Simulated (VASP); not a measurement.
CaH3Pd: single point with PBEsol

CaH3Pd:

```
Ca H Pd
1.0
     3.67497    0.00000    0.00000
     0.00000    3.67497    0.00000
     0.00000    0.00000    3.67497
Ca H Pd
1 3 1
Direct
  0.50000 0.50000 0.50000
  0.50000 0.00000 0.00000
  0.00000 0.50000 0.00000
  0.00000 0.00000 0.50000
  0.00000 0.00000 0.00000
```

| Property | Result |
| --- | --- |
| Program | VASP 6.6.1 |
| Task | single point |
| Functional | PBEsol |
| Potentials or basis | VASP PAW PBE potentials, release 64 (Ca_sv, H, Pd) |
| Cutoff | 520 eV |
| k mesh | 7 × 7 × 7 |
| Occupations | fermi-dirac, width 0.05 eV |
| Spin | no spin polarisation |
| Dipole correction | no |
| Further INCAR settings | ALGO = Normal; EDIFF = 1e-07; NBANDS = 20 |

```
Pressure : 0.1 GPa
```

Levels at points of the mesh, in eV from the Fermi level:
```csv
k point,band 9,band 10,band 11,band 12,band 13,band 14
"(0.00, 0.00, 0.00)",-3.09,-3.09,1.86,1.86,4.67,4.67
```

It took 12 s on 1 thread of Intel(R) Xeon(R) 6975P-C (Granite Rapids) (shared host), peak memory 0.16 GiB.

Caveat: the PAW data sets were made with another functional, which shifts forces and pressure a little.
